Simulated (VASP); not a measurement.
A run of VASP 6.6.1 is set up as follows.

The input POSCAR:

```
CaBe13
1.0
    0.0000000000      5.1326429893      5.1326429893
    5.1326429893      0.0000000000      5.1326429893
    5.1326429893      5.1326429893      0.0000000000
Ca Be
2 26
Direct
    0.2500000000      0.2500000000      0.2500000000
    0.7500000000      0.7500000000      0.7500000000
    0.0000000000      0.0000000000      0.0000000000
    0.5000000000      0.5000000000      0.5000000000
    0.0640845500      0.2885809000      0.9359154500
    0.7885809000      0.5640845500      0.4359154500
    0.5640845500      0.7885809000      0.2114191000
    0.2114191000      0.5640845500      0.7885809000
    0.7885809000      0.4359154500      0.2114191000
    0.5640845500      0.4359154500      0.7885809000
    0.2114191000      0.7885809000      0.4359154500
    0.9359154500      0.0640845500      0.2885809000
    0.2885809000      0.9359154500      0.0640845500
    0.0640845500      0.7114191000      0.2885809000
    0.0640845500      0.9359154500      0.7114191000
    0.2885809000      0.7114191000      0.9359154500
    0.7114191000      0.0640845500      0.9359154500
    0.7114191000      0.2885809000      0.0640845500
    0.9359154500      0.2885809000      0.7114191000
    0.4359154500      0.7885809000      0.5640845500
    0.4359154500      0.2114191000      0.7885809000
    0.7885809000      0.2114191000      0.5640845500
    0.4359154500      0.5640845500      0.2114191000
    0.2114191000      0.4359154500      0.5640845500
    0.5640845500      0.2114191000      0.4359154500
    0.2885809000      0.0640845500      0.7114191000
    0.9359154500      0.7114191000      0.0640845500
    0.7114191000      0.9359154500      0.2885809000
```

INCAR.step1

```
SYSTEM = CaBe13
PREC = Accurate
ENCUT = 520
ISMEAR = -1
SIGMA = 0.05
LREAL = Auto
LASPH = .TRUE.
NELM = 100
NBANDS = 56
GGA = PE
ALGO = Normal
EDIFF = 1E-4
LWAVE = .TRUE.
LCHARG = .FALSE.
```

File INCAR.step2:

```
SYSTEM = CaBe13
PREC = Accurate
ENCUT = 520
EDIFF = 1E-8
ISMEAR = -1
SIGMA = 0.05
LREAL = Auto
LASPH = .TRUE.
NELM = 100
ALGO = Normal
ISIF = 2
LWAVE = .FALSE.
LCHARG = .FALSE.
METAGGA = R2SCAN
LMIXTAU = .TRUE.
LEFG = .TRUE.
NBANDS = 56
ISTART = 1
```

Contents of KPOINTS:

```
regular mesh
0
G
  6 6 6
  0 0 0
```

Potentials or basis: VASP PAW PBE potentials, release 64 (Ca_sv, Be).

Command:

```console
$ cat potpaw_PBE.64/Ca_sv/POTCAR potpaw_PBE.64/Be/POTCAR > POTCAR
$ cp INCAR.step1 INCAR
$ mpirun -np 1 vasp_std > vasp.out
$ cp INCAR.step2 INCAR
$ mpirun -np 1 vasp_std > vasp.out
```

Task: What does it give for the largest force?

Result: 0.055 eV/Å.

Task: What does it give for the band gap on the k mesh?

Result: None (metal or under the smearing width).

Task: Estimate the pressure.

Result: -0.3 GPa.

Forces on the atoms (eV/Å):
```
Ca   0.000  0.000  0.000
Ca   0.000  0.000  0.000
Be   0.000  0.000  0.000
Be   0.000  0.000  0.000
Be  -0.039  0.000  0.039
Be   0.000 -0.039  0.039
Be   0.000  0.039  0.039
Be   0.039  0.000  0.039
Be  -0.039  0.000 -0.039
Be  -0.039  0.039  0.000
Be  -0.039 -0.039  0.000
Be   0.039 -0.039  0.000
Be   0.000  0.039 -0.039
Be   0.000  0.039  0.039
Be  -0.039  0.039  0.000
Be  -0.039 -0.039  0.000
Be   0.000 -0.039  0.039
Be   0.039  0.039  0.000
Be   0.000 -0.039 -0.039
Be   0.039  0.000 -0.039
Be   0.000 -0.039 -0.039
Be   0.039  0.039  0.000
Be   0.039 -0.039  0.000
Be   0.000  0.039 -0.039
Be  -0.039  0.000  0.039
Be   0.039  0.000  0.039
Be   0.039  0.000 -0.039
Be  -0.039  0.000 -0.039
```

Caveat: the PAW data sets were made with another functional, which shifts forces and pressure a little.

Cost: the VASP run behind this (28 atoms in its input) took 43 min of wall time on one MPI rank of Intel Xeon Platinum 8488C (Sapphire Rapids). The host was shared with other jobs, which can slow a run.
